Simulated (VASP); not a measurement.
# YPO4 (Xenotime-(Y)) (I4_1/amd) in VASP: single point with LDA

Aim: the single point of YPO4 (Xenotime-(Y)) with LDA.

Program: VASP 6.6.1. These are calculated values, not measurements. Logs are shortened: lines on timing, memory, paths and dates and some standing lists are left out, and cuts for length are marked.

### 1 The cell of the first run

It takes space group I4_1/amd (No. 141, tetragonal). The conventional cell has a = 6.895 Å, b = 6.895 Å, c = 6.028 Å, α = 90.00°, β = 90.00°, γ = 90.00°. Y (site symmetry -4m2) has 8 O at 2.31 to 2.38 Å and 2 P at 3.01 Å within 3.1 Å. P (site symmetry -4m2) has 4 O at 1.54 Å within 2.1 Å. Within 2.1 Å of O (site symmetry m) lie 1 P at 1.54 Å.

### 2 Single point, LDA

File INCAR:

```
SYSTEM = YPO4
PREC = Accurate ; ENCUT = 520
EDIFF = 1E-6 ; ISMEAR = 0
SIGMA = 0.01 ; LREAL = .FALSE.
LASPH = .TRUE. ; NELM = 80
ALGO = Normal ; ISIF = 2
LWAVE = .FALSE. ; LCHARG = .FALSE.
GGA = CA ; NBANDS = 52
LUSENCCL = .FALSE.
```

File KPOINTS:

```
Automatic mesh
0
G
  4 4 4
  0 0 0
```

File POSCAR:

```
YPO4
1.0
   -3.4473500000      3.4473500000      3.0138000000
    3.4473500000     -3.4473500000      3.0138000000
    3.4473500000      3.4473500000     -3.0138000000
Y P O
2 2 8
Direct
    0.7500000000      0.2500000000      0.5000000000
    0.0000000000      0.0000000000      0.0000000000
    0.5000000000      0.5000000000      0.0000000000
    0.2500000000      0.7500000000      0.5000000000
    0.1661000000      0.3408000000      0.8253000000
    0.0908000000      0.7655000000      0.6747000000
    0.5155000000      0.3408000000      0.1747000000
    0.0908000000      0.4161000000      0.3253000000
    0.5839000000      0.9092000000      0.6747000000
    0.6592000000      0.8339000000      0.1747000000
    0.2345000000      0.9092000000      0.3253000000
    0.6592000000      0.4845000000      0.8253000000
```

Potentials or basis: VASP PAW LDA potentials, release 64 (Y_sv, P, O).

The run is started by

```
cat potpaw_LDA.64/Y_sv/POTCAR potpaw_LDA.64/P/POTCAR potpaw_LDA.64/O/POTCAR > POTCAR
mpirun -np 1 vasp_std > vasp.out
```

OUTCAR:

```text
SYSTEM = YPO4
   PREC = Accurate
   ENCUT = 520
   EDIFF = 1E-6
   ISMEAR = 0
   LREAL = .FALSE.
   LASPH = .TRUE.
   NELM = 80
   ISIF = 2
   GGA = CA

 ion  position               nearest neighbor table
   1  0.750  0.250  0.500-   5 2.31   7 2.31  10 2.31  12 2.31   8 2.38   9 2.38   6 2.38  11 2.38
                             4 3.01   4 3.01   2 3.76   2 3.76   2 3.76   2 3.76
   2  0.000  0.000  0.000-   6 2.31   8 2.31   9 2.31  11 2.31  10 2.38   5 2.38   7 2.38  12 2.38
                             3 3.01   3 3.01   1 3.76   1 3.76   1 3.76   1 3.76
   3  0.500  0.500  0.000-   5 1.54   7 1.54  10 1.54  12 1.54   2 3.01   2 3.01
   4  0.250  0.750  0.500-   6 1.54   8 1.54   9 1.54  11 1.54   1 3.01   1 3.01
   5  0.166  0.341  0.825-   3 1.54   1 2.31   2 2.38
   6  0.091  0.766  0.675-   4 1.54   2 2.31   1 2.38
   7  0.516  0.341  0.175-   3 1.54   1 2.31   2 2.38
   8  0.091  0.416  0.325-   4 1.54   2 2.31   1 2.38
   9  0.584  0.909  0.675-   4 1.54   2 2.31   1 2.38
  10  0.659  0.834  0.175-   3 1.54   1 2.31   2 2.38
  11  0.234  0.909  0.325-   4 1.54   2 2.31   1 2.38
  12  0.659  0.484  0.825-   3 1.54   1 2.31   2 2.38

  LATTYP: Found a body centered tetragonal cell.
 ALAT       =     6.8947000000
 C/A-ratio  =     0.8742367326

  Lattice vectors:

 A1 = (  -3.4473500000,   3.4473500000,   3.0138000000)
 A2 = (   3.4473500000,  -3.4473500000,   3.0138000000)
 A3 = (   3.4473500000,   3.4473500000,  -3.0138000000)

Analysis of symmetry for initial positions (statically):
=====================================================================
 Subroutine PRICEL returns:
 Original cell was already a primitive cell.

 Routine SETGRP: Setting up the symmetry group for a
 body centered tetragonal supercell.

 Subroutine GETGRP returns: Found 16 space group operations
 (whereof  8 operations were pure point group operations)
 out of a pool of 16 trial point group operations.

The static configuration has the point symmetry D_2d.
 The point group associated with its full space group is D_4h.

Analysis of symmetry for dynamics (positions and initial velocities):
=====================================================================
 Subroutine PRICEL returns:
 Original cell was already a primitive cell.

 Routine SETGRP: Setting up the symmetry group for a
 body centered tetragonal supercell.

 Subroutine GETGRP returns: Found 16 space group operations
 (whereof  8 operations were pure point group operations)
 out of a pool of 16 trial point group operations.

The dynamic configuration has the point symmetry D_2d.
 The point group associated with its full space group is D_4h.

 Subroutine INISYM returns: Found 16 space group operations
 (whereof  8 operations are pure point group operations),
 and found     1 'primitive' translations

----------------------------------------------------------------------------------------

                                     Primitive cell

  volume of cell :     143.2667

  direct lattice vectors                    reciprocal lattice vectors
    -3.447350000  3.447350000  3.013800000     0.000000000  0.145038943  0.165903511
     3.447350000 -3.447350000  3.013800000     0.145038943  0.000000000  0.165903511
     3.447350000  3.447350000 -3.013800000     0.145038943  0.145038943  0.000000000

  length of vectors
     5.731617092  5.731617092  5.731617092     0.220363948  0.220363948  0.205116040

  position of ions in fractional coordinates (direct lattice)
     0.750000000  0.250000000  0.500000000
     0.000000000  0.000000000  0.000000000
     0.500000000  0.500000000  0.000000000
     0.250000000  0.750000000  0.500000000
     0.166100000  0.340800000  0.825300000
     0.090800000  0.765500000  0.674700000
     0.515500000  0.340800000  0.174700000
     0.090800000  0.416100000  0.325300000
     0.583900000  0.909200000  0.674700000
     0.659200000  0.833900000  0.174700000
     0.234500000  0.909200000  0.325300000
     0.659200000  0.484500000  0.825300000

  ion indices of the primitive-cell ions
   primitive index   ion index
                 1           1
                 2           2
                 3           3
                 4           4
                 5           5
                 6           6
                 7           7
                 8           8
                 9           9
                10          10
                11          11
                12          12

----------------------------------------------------------------------------------------

 KPOINTS: Automatic mesh

Automatic generation of k-mesh.
 Grid dimensions read from file:
 generate k-points for:    4    4    4

 Generating k-lattice:

  Cartesian coordinates                     Fractional coordinates (reciprocal lattice)
     0.000000000  0.036259736  0.041475878     0.250000000  0.000000000  0.000000000
     0.036259736  0.000000000  0.041475878     0.000000000  0.250000000  0.000000000
     0.036259736  0.036259736  0.000000000     0.000000000  0.000000000  0.250000000

  Length of vectors
     0.055090987  0.055090987  0.051279010

  Shift w.r.t. Gamma in fractional coordinates (k-lattice)
     0.000000000  0.000000000  0.000000000

 Subroutine IBZKPT returns following result:
 ===========================================

 Found     13 irreducible k-points:

 Following reciprocal coordinates:
            Coordinates               Weight
  0.000000  0.000000  0.000000      1.000000
  0.250000  0.000000  0.000000      8.000000
  0.500000  0.000000  0.000000      4.000000
  0.250000  0.250000  0.000000      8.000000
  0.500000  0.250000  0.000000     16.000000
 -0.250000  0.250000  0.000000      4.000000
  0.500000  0.500000  0.000000      2.000000
  0.250000  0.250000  0.250000      2.000000
 -0.250000  0.250000  0.250000      4.000000
  0.500000  0.500000  0.250000      4.000000
 -0.250000  0.500000  0.250000      8.000000
 -0.250000 -0.250000  0.250000      2.000000
  0.500000  0.500000  0.500000      1.000000
   k-points           NKPTS =     13   k-points in BZ     NKDIM =     13   number of bands    NBANDS=     52
   number of dos      NEDOS =    301   number of ions     NIONS =     12
   total plane-waves  NPLWV = 110592
   dimension x,y,z NGX =    48 NGY =   48 NGZ =   48
   dimension x,y,z NGXF=    96 NGYF=   96 NGZF=   96
   ions per type =               2   2   8
   NGX,Y,Z   is equivalent  to a cutoff of  13.92, 13.92, 13.92 a.u.
   NGXF,Y,Z  is equivalent  to a cutoff of  27.84, 27.84, 27.84 a.u.
 SYSTEM =  YPO4
   PREC   = accura    normal or accurate (medium, high low for compatibility)
   ISTART =      0    job   : 0-new  1-cont  2-samecut
   ICHARG =      2    charge: 1-file 2-atom 10-const
   ISPIN  =      1    spin polarized calculation?
   LNONCOLLINEAR =      F non collinear calculations
   LSORBIT =      F    spin-orbit coupling
   LASPH  =      T    aspherical Exc in radial PAW
   ENCUT  =  520.0 eV  38.22 Ry    6.18 a.u.  10.66 10.66 10.66*2*pi/ulx,y,z
   NELM   =     80;   NELMIN=  2; NELMDL= -5     # of ELM steps
   EDIFF  = 0.1E-05   stopping-criterion for ELM
   LREAL  =      F    real-space projection
[... 7 lines left out ...]
   TEBEG  =    0.0;   TEEND  =   0.0 temperature during run
   PSTRESS=    0.0 pullay stress
   NELECT =      80.0000    total number of electrons
   NUPDOWN=      -1.0000    fix difference up-down
   EMIN   =  10.00;   EMAX   =-10.00  energy-range for DOS
   EFERMI =   0.00;   METHOD = LEGACY
   ISMEAR =     0;   SIGMA  =   0.01  broadening in eV -4-tet -1-fermi 0-gaus
   EFERMI_NEDOS =   21; number of points for ismear=-14 and -15
   IALGO  =     38    algorithm
   IMIX   =      4    mixing-type and parameters
     AMIX     =   0.40;   BMIX     =  1.00
     AMIX_MAG =   1.60;   BMIX_MAG =  1.00
  volume/ion in A,a.u.               =      11.94        80.57
  Fermi-wavevector in a.u.,A,eV,Ry     =   1.348103  2.547545 24.726982  1.817382
  Thomas-Fermi vector in A             =   2.475799
   LORBIT       =      0    0 simple, 1 ext, 2 COOP (PROOUT), +10 PAW based schemes
   GGA     = CA    functional components
   LHFCALC =     F    Hartree Fock is set to
   AEXX    =    0.0000 exact exchange contribution
   IVDW    =     0    specifies the selected vdW correction
   LEPSILON=     F    determine dielectric tensor
   LRPA    =     F    only Hartree local field effects (RPA)
 non-spin polarized calculation
 Gauss-broadening in eV      SIGMA  =   0.01
  energy-cutoff  :      520.00
  volume of cell :      143.27
 maximum number of plane-waves:      3883
 NGX is ok and might be reduce to    48
   NGX = 21   NGY = 21   NGZ = 21

 number of electron      79.9999999 magnetization

 Free energy of the ion-electron system (eV)
  ---------------------------------------------------
  ext. energy  EPLUGINS =         0.00000000
  ---------------------------------------------------
  free energy    TOTEN  =      -109.60955346 eV

  energy without entropy =     -109.60955346  energy(sigma->0) =     -109.60955346

 E-fermi :   2.1366     XC(G=0): -11.0017

 val. band max:        2.0584184463   @ k =   0.0000   0.0000   0.0000
 cond. band min:       7.8851423972   @ k =  -0.2500   0.2500   0.0000
 fundamental gap:      5.8267239509
 Fermi energy:         2.1366336997

 k-point     1 :       0.0000    0.0000    0.0000
  band No.  band energies     occupation
      1     -37.5383      2.00000
      2     -37.5012      2.00000
      3     -18.3744      2.00000
      4     -18.2540      2.00000
      5     -18.2540      2.00000
      6     -18.2380      2.00000
[... 44 lines left out ...]
     51      10.8030      0.00000
     52      11.9009      0.00000
[... 658 lines left out ...]
     51      11.5415      0.00000
     52      11.5415      0.00000

------------------------ aborting loop because EDIFF is reached ----------------------------------------

  FORCE on cell =-STRESS in cart. coord.  units (eV):
  Direction    XX          YY          ZZ          XY          YZ          ZX
  --------------------------------------------------------------------------------------
  -------------------------------------------------------------------------------------
  Total       -4.3611501     -4.3611501     -5.0560910      0.0000000      0.0000000      0.0000000
  in kB      -48.7715362    -48.7715362    -56.5431877      0.0000000      0.0000000      0.0000000
  external PRESSURE =     -51.3620867 kB  Pullay stress =       0.0000000 kB

 VOLUME and BASIS-vectors are now :
 -----------------------------------------------------------------------------
  energy-cutoff  :      520.00
  volume of cell :      143.27
      direct lattice vectors                 reciprocal lattice vectors
    -3.447350000  3.447350000  3.013800000     0.000000000  0.145038943  0.165903511
     3.447350000 -3.447350000  3.013800000     0.145038943  0.000000000  0.165903511
     3.447350000  3.447350000 -3.013800000     0.145038943  0.145038943  0.000000000

 POSITION                                       TOTAL-FORCE (eV/Angst)
 -----------------------------------------------------------------------------------
      0.00000      3.44735      1.50690        -0.000000     -0.000000     -0.000000
      0.00000      0.00000      0.00000        -0.000000      0.000000     -0.000000
      0.00000      0.00000      3.01380         0.000000     -0.000000     -0.000000
      3.44735      0.00000      1.50690        -0.000000     -0.000000     -0.000000
      3.44735      2.24285     -0.95959        -0.000000     -0.088686     -0.179381
      4.65185      0.00000      0.54731         0.088686      0.000000     -0.179381
      0.00000      1.20450      2.05421        -0.000000      0.088686     -0.179381
      2.24285      0.00000      0.54731        -0.088686     -0.000000     -0.179381
      3.44735      1.20450      2.46649         0.000000      0.088686      0.179381
      1.20450     -0.00000      3.97339         0.088686      0.000000      0.179381
      3.44735     -1.20450      2.46649        -0.000000     -0.088686      0.179381
      2.24285      3.44735      0.95959        -0.088686      0.000000      0.179381
 -----------------------------------------------------------------------------------
    total drift:                                0.000000     -0.000000      0.000000

  FREE ENERGIE OF THE ION-ELECTRON SYSTEM (eV)
  ---------------------------------------------------
  free  energy   TOTEN  =      -109.6095534570 eV

  energy  without entropy=     -109.6095534570  energy(sigma->0) =     -109.60955346
```

Wall time 73 s (1 × NVIDIA H100 80GB with 1 thread of AMD EPYC 7R13 (Zen 3), shared host); peak memory 1.4 GiB.

Results:

- Free energy: -109.6096 eV
- Pressure: -5.1 GPa
- Largest force: 0.200 eV/Å
- Band gap on the k mesh: 5.83 eV, indirect (least direct gap 5.99 eV)

Forces on the atoms (eV/Å):
```
Y    0.000  0.000  0.000
Y    0.000  0.000  0.000
P    0.000  0.000  0.000
P    0.000  0.000  0.000
O    0.000 -0.089 -0.179
O    0.089  0.000 -0.179
O    0.000  0.089 -0.179
O   -0.089  0.000 -0.179
O    0.000  0.089  0.179
O    0.089  0.000  0.179
O    0.000 -0.089  0.179
O   -0.089  0.000  0.179
```

Stress tensor (GPa, compression positive):
```
-4.88  0.00  0.00
 0.00 -4.88  0.00
 0.00  0.00 -5.65
```

Levels at points of the mesh, in eV from the valence-band top:
| k point | band 38 | band 39 | band 40 | band 41 | band 42 | band 43 |
| --- | --- | --- | --- | --- | --- | --- |
| (0.00, 0.00, 0.00) | -0.52 | -0.51 | 0.00 | 5.99 | 6.05 | 6.90 |
| (0.50, 0.00, 0.00) | -0.80 | -0.20 | -0.15 | 6.20 | 6.37 | 6.88 |
| (0.50, 0.50, 0.00) | -0.76 | -0.47 | -0.47 | 5.89 | 5.89 | 6.96 |
| (0.50, 0.50, 0.50) | -1.06 | -0.70 | -0.70 | 6.64 | 6.64 | 7.18 |

A k mesh can miss the band edges. A hybrid or GW would open this gap; LDA tends to underestimate it.
